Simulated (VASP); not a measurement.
# Mg: structure and properties in VASP, part 3 of 4

Wanted: the relaxed cell of Mg and its properties. The start is a computed cell from the Materials Project.

VASP 6.6.1; vdW-DF-cx; plane waves and PAW (Mg).

So far. Step 5 (Bands along the symmetry lines (vdW-DF-cx)): Of the bands kept, 4 cross the Fermi level on this path. Step 6 (Total and projected DOS (vdW-DF-cx)): The finer mesh and the other smearing move the Fermi level by +0.09 eV from the 7×7×2 run, one measure of the sampling error in the zero of the bands above.

## 7. Zone-centre phonons (vdW-DF-cx)

Zone-centre modes test whether the atoms sit at a minimum within this cell. IBRION = 6 takes the force constants from differences of forces between displaced cells, so the forces must be tight.

Input file INCAR:

```
SYSTEM = Mg
PREC = Accurate
ENCUT = 400
EDIFF = 1E-08
NELM = 100
ISMEAR = 1
SIGMA = 0.2
LREAL = .FALSE.
ALGO = Normal
GGA = CX
AGGAC = 0
LUSE_VDW = .TRUE.
LASPH = .TRUE.
NBANDS = 10
LORBIT = 11
LWAVE = .FALSE.
LCHARG = .FALSE.
KPAR = 2
IBRION = 6
NFREE = 2
POTIM = 0.015
ISIF = 2
NSW = 1
```

Input file POSCAR:

```
Mg
1.0
    3.1443678807      0.0000000000      0.0000000000
   -1.5721839403      2.7231024635      0.0000000000
    0.0000000000      0.0000000000     10.7554238038
Mg
4
Direct
    0.6666666667      0.3333333333      0.7500000000
    0.0000000000      0.0000000000      0.5000000000
    0.3333333333      0.6666666667      0.2500000000
    0.0000000000      0.0000000000      0.0000000000
```

Input file KPOINTS:

```
Automatic mesh
0
Gamma
14 14 4
0 0 0
```

PAW data sets: Mg (PBE family, release 64).

The run is started by

```sh
$ mpirun -np 2 vasp_std
```

Log:

```text
[... set-up lines as in an earlier step ...]
 entering main loop
       N       E                     dE             d eps       ncg     rms          rms(c)
DAV:   1     0.781510948974E+01    0.78151E+01   -0.22182E+03  1440   0.454E+02
DAV:   2    -0.398083642587E+00   -0.82132E+01   -0.78379E+01  1982   0.502E+01
DAV:   3    -0.592991694818E+00   -0.19491E+00   -0.19296E+00  1948   0.656E+00
DAV:   4    -0.594131631353E+00   -0.11399E-02   -0.11395E-02  1872   0.532E-01
DAV:   5    -0.594139639816E+00   -0.80085E-05   -0.80085E-05  1760   0.448E-02    0.135E+00
DAV:   6    -0.615117883817E+00   -0.20978E-01   -0.45948E-03  1742   0.518E-01    0.881E-01
DAV:   7    -0.629715269909E+00   -0.14597E-01   -0.16930E-02  1524   0.105E+00    0.499E-02
DAV:   8    -0.629717483346E+00   -0.22134E-05   -0.73973E-05  1844   0.597E-02    0.872E-03
DAV:   9    -0.629720036291E+00   -0.25529E-05   -0.25024E-06  1762   0.118E-02    0.184E-03
DAV:  10    -0.629720189937E+00   -0.15365E-06   -0.14627E-07  1810   0.280E-03    0.358E-04
DAV:  11    -0.629720153981E+00    0.35956E-07   -0.77673E-09  1268   0.532E-04    0.102E-04
DAV:  12    -0.629720162497E+00   -0.85152E-08   -0.77852E-10   942   0.155E-04
   1 F= -.62972016E+00 E0= -.63121874E+00  d E =0.449572E-02
 Found     4 degrees of freedom:
 Finite differences POTIM= 0.01500 DOF=   4
 bond charge predicted
       N       E                     dE             d eps       ncg     rms          rms(c)
DAV:   1    -0.629636537816E+00    0.83616E-04   -0.66189E-03  6050   0.542E-01    0.158E-02
DAV:   2    -0.629648662161E+00   -0.12124E-04   -0.25127E-05  7648   0.365E-02    0.105E-02
DAV:   3    -0.629656229314E+00   -0.75672E-05   -0.64432E-06  7080   0.164E-02    0.994E-04
DAV:   4    -0.629656208338E+00    0.20976E-07   -0.33021E-08  7382   0.102E-03    0.455E-04
DAV:   5    -0.629656200267E+00    0.80714E-08   -0.66569E-09  5302   0.381E-04
   2 F= -.62965620E+00 E0= -.63115472E+00  d E =0.449556E-02
[...]
3 F= -.62965620E+00 E0= -.63115472E+00  d E =0.449556E-02
[...]
4 F= -.62945621E+00 E0= -.63095205E+00  d E =0.448750E-02
[...]
5 F= -.62945622E+00 E0= -.63095205E+00  d E =0.448748E-02
[...]
6 F= -.62964940E+00 E0= -.63114790E+00  d E =0.449550E-02
[...]
7 F= -.62964940E+00 E0= -.63114790E+00  d E =0.449550E-02
[...]
8 F= -.62946144E+00 E0= -.63095741E+00  d E =0.448791E-02
 Finite differences progress:
  Degree of freedom:   4/  4
  Displacement:        1/  2
  Total:               7/  8
 bond charge predicted
       N       E                     dE             d eps       ncg     rms          rms(c)
DAV:   1    -0.629567408951E+00   -0.10596E-03   -0.47702E-02  1822   0.113E+00    0.408E-02
DAV:   2    -0.629449328764E+00    0.11808E-03   -0.17838E-03  1988   0.187E-01    0.183E-02
DAV:   3    -0.629453801457E+00   -0.44727E-05   -0.69001E-05  2148   0.476E-02    0.107E-02
DAV:   4    -0.629460076684E+00   -0.62752E-05   -0.12781E-05  2120   0.170E-02    0.424E-03
DAV:   5    -0.629461437350E+00   -0.13607E-05   -0.23422E-06  2038   0.916E-03    0.540E-04
DAV:   6    -0.629461430385E+00    0.69653E-08   -0.23750E-08  2148   0.915E-04
   9 F= -.62946143E+00 E0= -.63095740E+00  d E =0.448791E-02
 Finite differences progress:
  Degree of freedom:   4/  4
  Displacement:        2/  2
  Total:               8/  8
```

It took 9.8 min on 2 MPI ranks of Intel Xeon Platinum 8488C (Sapphire Rapids), shared host; peak memory 1.1 GiB; 20 min of CPU time.

From OUTCAR (step 7):

```text
   k-points           NKPTS =     72   k-points in BZ     NKDIM =     72   number of bands    NBANDS=     10

   NELECT =       8.0000    total number of electrons

 E-fermi :   2.5850

 k-point     1 :       0.0000    0.0000    0.0000
  band No.  band energies     occupation
      1      -4.2655      2.00000
      2      -2.9820      2.00000
      3      -2.9596      2.00000
      4       0.6998      2.00000
      5       0.9506      2.00000
      6       6.8938      0.00000
      7       6.9033      0.00000
      8      14.0382      0.00000
      9      14.1562      0.00000
     10      14.1562      0.00000

Total vdW correction in eV:      3.5499804

  Total        0.4179920      0.4179920     -1.0339829      0.0000000      0.0000000      0.0000000
  in kB        7.2719971      7.2719971    -17.9886701      0.0000000      0.0000000      0.0000000
  external PRESSURE =      -1.1482253 kB  Pullay stress =       0.0000000 kB

 POSITION                                       TOTAL-FORCE (eV/Angst)
 -----------------------------------------------------------------------------------
      1.57218      0.90770      8.06657         0.000000      0.000000     -0.017033
      0.00000      0.00000      5.36271        -0.000000      0.000000      0.034519
     -0.00000      1.81540      2.68886         0.000000     -0.000000     -0.017735
      0.00000      0.00000      0.00000        -0.000000      0.000000      0.000248
 -----------------------------------------------------------------------------------
    total drift:                               -0.000000     -0.000000      0.000008

  FREE ENERGIE OF THE ION-ELECTRON SYSTEM (eV)
  ---------------------------------------------------
  free  energy   TOTEN  =        -0.6294614304 eV

  energy  without entropy=       -0.6339493395  energy(sigma->0) =       -0.63095740

Total vdW correction in eV:      3.5499804

 Eigenvectors and eigenvalues of the dynamical matrix
 ----------------------------------------------------

   1 f  =    6.827355 THz    42.897537 2PiTHz  227.736049 cm-1    28.235659 meV
             X         Y         Z           dx          dy          dz
      1.572184  0.907701  8.066568     0.000000   -0.000000   -0.500011
      0.000000  0.000000  5.377712     0.000000    0.000000    0.499989
     -0.000000  1.815402  2.688856     0.000000   -0.000000   -0.500011
      0.000000  0.000000  0.000000    -0.000000    0.000000    0.499989

   2 f  =    4.888273 THz    30.713922 2PiTHz  163.055220 cm-1    20.216262 meV
             X         Y         Z           dx          dy          dz
      1.572184  0.907701  8.066568    -0.000000   -0.000000   -0.707107
      0.000000  0.000000  5.377712     0.000000    0.000000   -0.000000
     -0.000000  1.815402  2.688856    -0.000000    0.000000    0.707107
      0.000000  0.000000  0.000000    -0.000000   -0.000000    0.000000

   3 f  =    4.792842 THz    30.114317 2PiTHz  159.872015 cm-1    19.821595 meV
             X         Y         Z           dx          dy          dz
      1.572184  0.907701  8.066568     0.000000   -0.000000    0.000000
      0.000000  0.000000  5.377712    -0.000000    0.000000    0.707107
     -0.000000  1.815402  2.688856     0.000000   -0.000000    0.000000
      0.000000  0.000000  0.000000    -0.000000    0.000000   -0.707107

   4 f  =    3.442645 THz    21.630776 2PiTHz  114.834274 cm-1    14.237629 meV
             X         Y         Z           dx          dy          dz
      1.572184  0.907701  8.066568     0.435190    0.246246   -0.000000
      0.000000  0.000000  5.377712    -0.435142   -0.246219   -0.000000
     -0.000000  1.815402  2.688856     0.435190    0.246246    0.000000
      0.000000  0.000000  0.000000    -0.435142   -0.246219    0.000000

   5 f  =    3.442645 THz    21.630776 2PiTHz  114.834274 cm-1    14.237629 meV
             X         Y         Z           dx          dy          dz
      1.572184  0.907701  8.066568    -0.246246    0.435190    0.000000
      0.000000  0.000000  5.377712     0.246219   -0.435142    0.000000
     -0.000000  1.815402  2.688856    -0.246246    0.435190   -0.000000
      0.000000  0.000000  0.000000     0.246219   -0.435142    0.000000

   6 f  =    2.597849 THz    16.322764 2PiTHz   86.654902 cm-1    10.743834 meV
             X         Y         Z           dx          dy          dz
      1.572184  0.907701  8.066568     0.000000    0.000000   -0.000000
      0.000000  0.000000  5.377712    -0.615416   -0.348229   -0.000000
     -0.000000  1.815402  2.688856    -0.000000    0.000000   -0.000000
      0.000000  0.000000  0.000000     0.615416    0.348229   -0.000000

   7 f  =    2.597849 THz    16.322764 2PiTHz   86.654902 cm-1    10.743834 meV
             X         Y         Z           dx          dy          dz
      1.572184  0.907701  8.066568     0.000000   -0.000000    0.000000
      0.000000  0.000000  5.377712    -0.348229    0.615416    0.000000
     -0.000000  1.815402  2.688856    -0.000000    0.000000    0.000000
      0.000000  0.000000  0.000000     0.348229   -0.615416   -0.000000

   8 f  =    2.351307 THz    14.773698 2PiTHz   78.431163 cm-1     9.724220 meV
             X         Y         Z           dx          dy          dz
      1.572184  0.907701  8.066568    -0.615416   -0.348229   -0.000000
      0.000000  0.000000  5.377712    -0.000000    0.000000    0.000000
     -0.000000  1.815402  2.688856     0.615416    0.348229    0.000000
      0.000000  0.000000  0.000000     0.000000   -0.000000   -0.000000

   9 f  =    2.351307 THz    14.773698 2PiTHz   78.431163 cm-1     9.724220 meV
             X         Y         Z           dx          dy          dz
      1.572184  0.907701  8.066568    -0.348229    0.615416   -0.000000
      0.000000  0.000000  5.377712    -0.000000    0.000000    0.000000
     -0.000000  1.815402  2.688856     0.348229   -0.615416    0.000000
      0.000000  0.000000  0.000000     0.000000   -0.000000   -0.000000

  10 f/i=    0.000148 THz     0.000928 2PiTHz    0.004925 cm-1     0.000611 meV
             X         Y         Z           dx          dy          dz
      1.572184  0.907701  8.066568    -0.000000   -0.000000    0.499989
      0.000000  0.000000  5.377712    -0.000000   -0.000000    0.500011
     -0.000000  1.815402  2.688856    -0.000000   -0.000000    0.499989
      0.000000  0.000000  0.000000    -0.000000   -0.000000    0.500011

  11 f/i=    0.000193 THz     0.001210 2PiTHz    0.006422 cm-1     0.000796 meV
             X         Y         Z           dx          dy          dz
      1.572184  0.907701  8.066568    -0.027206   -0.499231   -0.000000
      0.000000  0.000000  5.377712    -0.027209   -0.499287   -0.000000
     -0.000000  1.815402  2.688856    -0.027206   -0.499231   -0.000000
      0.000000  0.000000  0.000000    -0.027209   -0.499287   -0.000000

  12 f/i=    0.000193 THz     0.001210 2PiTHz    0.006422 cm-1     0.000796 meV
             X         Y         Z           dx          dy          dz
      1.572184  0.907701  8.066568     0.499231   -0.027206    0.000000
      0.000000  0.000000  5.377712     0.499287   -0.027209    0.000000
     -0.000000  1.815402  2.688856     0.499231   -0.027206    0.000000
      0.000000  0.000000  0.000000     0.499287   -0.027209    0.000000

 ELASTIC MODULI CONTR FROM IONIC RELAXATION (kBar)
 Direction    XX          YY          ZZ          XY          YZ          ZX
 --------------------------------------------------------------------------------
 XX         -19.7849     19.7849     -0.0000     -0.0000      0.0000      0.0000
 YY          19.7849    -19.7849      0.0000     -0.0000     -0.0000      0.0000
 ZZ          -0.0000      0.0000     -0.0000     -0.0000     -0.0000      0.0000
 XY          -0.0000     -0.0000     -0.0000    -19.7849      0.0000      0.0000
 YZ           0.0000     -0.0000     -0.0000      0.0000     -0.0000      0.0000
 ZX           0.0000      0.0000      0.0000      0.0000      0.0000      0.0000
 --------------------------------------------------------------------------------

[... 7 parts as in an earlier step ...]

[... 9 further parts left out ...]
```

The last energy, forces, stress and levels in OUTCAR belong to the last displaced cell, not to the cell of POSCAR.

Numbers from this step:

```
bands                     : 10
irreducible k-points      : 72
pressure of the cell      : -0.1161 GPa
largest force of the cell : 0 eV/Å
```

Modes at Γ:

```tsv
mode	frequency (cm⁻¹)	symmetry
1	0.0	acoustic
2	0.0	acoustic
3	0.0	acoustic
4	78.4	E2g
5	78.4	E2g
6	86.7	E2u
7	86.7	E2u
8	114.8	E1u
9	114.8	E1u
10	159.9	Bu
11	163.1	Bg
12	227.7	A2u
```

Displacements in mode 5 (78.4 cm⁻¹), the largest set to 1:
```
Mg1 -1.00 -0.57  0.00
Mg2  0.00  0.00  0.00
Mg3  1.00  0.57  0.00
Mg4  0.00  0.00  0.00
```

Displacements in mode 7 (86.7 cm⁻¹), the largest set to 1:
```
Mg1  0.00  0.00  0.00
Mg2 -1.00 -0.57  0.00
Mg3  0.00  0.00  0.00
Mg4  1.00  0.57  0.00
```

The three acoustic modes come out at zero, and all others are real. By the characters of their eigenvectors the optical modes sort into (cm⁻¹) Raman active: E2g 78; infrared active: E1u 115, A2u 228; silent: E2u 87, Bu 160, Bg 163. B labels carry no number here, since it depends on the setting of the axes. With a centre of inversion no mode is active in both.

## 8. Volume scan with vdW-DF-cx, volume scale 0.94

An equation of state needs energies on both sides of the minimum, all on one mesh and cutoff.

Input file INCAR:

```
SYSTEM = Mg
PREC = Accurate
ENCUT = 400
EDIFF = 1E-06
NELM = 100
ISMEAR = -1
SIGMA = 0.05
LREAL = .FALSE.
ALGO = Normal
GGA = CX
AGGAC = 0
LUSE_VDW = .TRUE.
LASPH = .TRUE.
NBANDS = 10
LORBIT = 11
LWAVE = .FALSE.
LCHARG = .FALSE.
KPAR = 2
ISIF = 2
```

Input file POSCAR:

```
Mg
1.0
    3.0801790966      0.0000000000      0.0000000000
   -1.5400895483      2.6675133459      0.0000000000
    0.0000000000      0.0000000000     10.5358637516
Mg
4
Direct
    0.6666666667      0.3333333333      0.7500000000
    0.0000000000      0.0000000000      0.5000000000
    0.3333333333      0.6666666667      0.2500000000
    0.0000000000      0.0000000000      0.0000000000
```

Input file KPOINTS:

```
Automatic mesh
0
Gamma
7 7 2
0 0 0
```

The run is started by

```sh
$ mpirun -np 2 vasp_std
```

Log:

```text
[... set-up lines as in an earlier step ...]
 entering main loop
       N       E                     dE             d eps       ncg     rms          rms(c)
DAV:   1     0.749565911886E+01    0.74957E+01   -0.23479E+03   320   0.465E+02
DAV:   2    -0.450789241701E+00   -0.79464E+01   -0.76506E+01   410   0.498E+01
DAV:   3    -0.649360522092E+00   -0.19857E+00   -0.19653E+00   440   0.678E+00
DAV:   4    -0.650540332843E+00   -0.11798E-02   -0.11797E-02   400   0.531E-01
DAV:   5    -0.650550133507E+00   -0.98007E-05   -0.98006E-05   388   0.526E-02    0.130E+00
DAV:   6    -0.667005876357E+00   -0.16456E-01   -0.40905E-03   380   0.492E-01    0.849E-01
DAV:   7    -0.678477812823E+00   -0.11472E-01   -0.14698E-02   348   0.986E-01    0.460E-02
DAV:   8    -0.678446869558E+00    0.30943E-04   -0.96477E-05   396   0.597E-02    0.989E-03
DAV:   9    -0.678447651546E+00   -0.78199E-06   -0.43948E-06   378   0.153E-02
   1 F= -.67844765E+00 E0= -.67178641E+00  d E =-.133225E-01
```

It took 21 s on 2 MPI ranks; peak memory 0.68 GiB.

Parts of OUTCAR (step 8):

```text
   ENCUT  =  400.0 eV  29.40 Ry    5.42 a.u.   5.02  5.02 17.18*2*pi/ulx,y,z

   NELECT =       8.0000    total number of electrons

 E-fermi :   2.9733

 k-point     1 :       0.0000    0.0000    0.0000
  band No.  band energies     occupation
      1      -4.2103      2.00000
      2      -2.8647      2.00000
      3      -2.8587      2.00000
      4       0.9048      2.00000
      5       1.2696      2.00000
      6       7.3838      0.00000
      7       7.3881      0.00000
      8      14.7171      0.00000
      9      14.8782      0.00000
     10      14.9181      0.00000

Total vdW correction in eV:      3.5058325

  Total        1.4515613      1.4515613      1.2261915      0.0000000      0.0000000      0.0000000
  in kB       26.8653952     26.8653952     22.6942673      0.0000000      0.0000000      0.0000000
  external PRESSURE =      25.4750192 kB  Pullay stress =       0.0000000 kB

 POSITION                                       TOTAL-FORCE (eV/Angst)
 -----------------------------------------------------------------------------------
      1.54009      0.88917      7.90190        -0.000000     -0.000000      0.000000
      0.00000      0.00000      5.26793        -0.000000      0.000000      0.000000
     -0.00000      1.77834      2.63397         0.000000      0.000000     -0.000000
      0.00000      0.00000      0.00000         0.000000      0.000000      0.000000
 -----------------------------------------------------------------------------------
    total drift:                               -0.000000      0.000000     -0.000000

  FREE ENERGIE OF THE ION-ELECTRON SYSTEM (eV)
  ---------------------------------------------------
  free  energy   TOTEN  =        -0.6784476515 eV

  energy  without entropy=       -0.6651251687  energy(sigma->0) =       -0.67178641

Total vdW correction in eV:      3.5058301

[... 3 parts as in an earlier step ...]

[... 13 further parts left out ...]
```

The scan keeps the cell's shape and the fractional positions fixed.

Numbers from this step:

| Item | Value |
| --- | --- |
| SCF cycles | 9 |
| irreducible k-points | 16 |
| free energy (TOTEN) | -0.6784 eV |
| energy at zero smearing | -0.6718 eV |
| Fermi energy | 2.973 eV |
| pressure | 2.548 GPa |

The pressure here is 2.55 GPa.

## 9. Volume scan with vdW-DF-cx, volume scale 0.96

INCAR is that of step 8.

Input file POSCAR:

```
Mg
1.0
    3.1018712134      0.0000000000      0.0000000000
   -1.5509356067      2.6862992700      0.0000000000
    0.0000000000      0.0000000000     10.6100624198
Mg
4
Direct
    0.6666666667      0.3333333333      0.7500000000
    0.0000000000      0.0000000000      0.5000000000
    0.3333333333      0.6666666667      0.2500000000
    0.0000000000      0.0000000000      0.0000000000
```

KPOINTS is that of step 8.

The run is started by

```sh
$ mpirun -np 2 vasp_std
```

Log:

```text
[... set-up lines as in an earlier step ...]
 entering main loop
       N       E                     dE             d eps       ncg     rms          rms(c)
DAV:   1     0.777657858732E+01    0.77766E+01   -0.22693E+03   320   0.461E+02
DAV:   2    -0.519901625060E+00   -0.82965E+01   -0.79675E+01   460   0.516E+01
DAV:   3    -0.671842907558E+00   -0.15194E+00   -0.14955E+00   434   0.582E+00
DAV:   4    -0.672578630209E+00   -0.73572E-03   -0.73531E-03   426   0.440E-01
DAV:   5    -0.672582719645E+00   -0.40894E-05   -0.40890E-05   382   0.319E-02    0.131E+00
DAV:   6    -0.690137271858E+00   -0.17555E-01   -0.41781E-03   376   0.498E-01    0.852E-01
DAV:   7    -0.702371827276E+00   -0.12235E-01   -0.15156E-02   350   0.100E+00    0.468E-02
DAV:   8    -0.702351795796E+00    0.20031E-04   -0.92521E-05   406   0.597E-02    0.974E-03
DAV:   9    -0.702353393584E+00   -0.15978E-05   -0.41768E-06   394   0.150E-02    0.200E-03
DAV:  10    -0.702353550190E+00   -0.15661E-06   -0.62605E-07   218   0.367E-03
   1 F= -.70235355E+00 E0= -.69569767E+00  d E =-.133118E-01
```

Elapsed: 37 s, on 2 MPI ranks; peak memory 0.67 GiB.

Parts of OUTCAR (step 9):

```text
   ENCUT  =  400.0 eV  29.40 Ry    5.42 a.u.   5.06  5.06 17.30*2*pi/ulx,y,z

   NELECT =       8.0000    total number of electrons

 E-fermi :   2.8510

 k-point     1 :       0.0000    0.0000    0.0000
  band No.  band energies     occupation
      1      -4.2302      2.00000
      2      -2.9031      2.00000
      3      -2.8974      2.00000
      4       0.8330      2.00000
      5       1.1590      2.00000
      6       7.2153      0.00000
      7       7.2194      0.00000
      8      14.4829      0.00000
      9      14.6263      0.00000
     10      14.6375      0.00000

Total vdW correction in eV:      3.5212898

  Total        0.9450756      0.9450756      0.7954012      0.0000000      0.0000000      0.0000000
  in kB       17.1269900     17.1269900     14.4145384      0.0000000      0.0000000      0.0000000
  external PRESSURE =      16.2228394 kB  Pullay stress =       0.0000000 kB

 POSITION                                       TOTAL-FORCE (eV/Angst)
 -----------------------------------------------------------------------------------
      1.55094      0.89543      7.95755         0.000000      0.000000      0.000000
      0.00000      0.00000      5.30503         0.000000      0.000000     -0.000000
     -0.00000      1.79087      2.65252        -0.000000      0.000000      0.000000
      0.00000      0.00000      0.00000         0.000000      0.000000     -0.000000
 -----------------------------------------------------------------------------------
    total drift:                               -0.000000      0.000000     -0.000000

  FREE ENERGIE OF THE ION-ELECTRON SYSTEM (eV)
  ---------------------------------------------------
  free  energy   TOTEN  =        -0.7023535502 eV

  energy  without entropy=       -0.6890417992  energy(sigma->0) =       -0.69569767

Total vdW correction in eV:      3.5212853

[... 5 parts as in an earlier step ...]

[... 11 further parts left out ...]
```

This step gave:

```
SCF cycles              : 10
free energy (TOTEN)     : -0.7024 eV
energy at zero smearing : -0.6957 eV
Fermi energy            : 2.851 eV
pressure                : 1.622 GPa
```

The pressure falls from 2.55 to 1.62 GPa.

The run ends at a pressure of 1.62 GPa.

[end of part 3 of 4]

[Lines on the potential files, build, host, timing and source positions are cut from VASP's logs without a mark.]

[Logs are printed without paths, hosts, clocks, repeated set-up lines and the standing remarks that a program may print on its own settings, such as how far it seeks lower states.]

[Hosts, paths, dates, database ids (printed as entryN), source tags and the programs' standing remarks are cut or masked in the printed files.]

[A measured line is paired with the nearest computed mode of its activity, which favours agreement.]

[In band tables of VASP the shares of atoms and orbitals are scaled to a sum of 1 inside the atoms' spheres.]
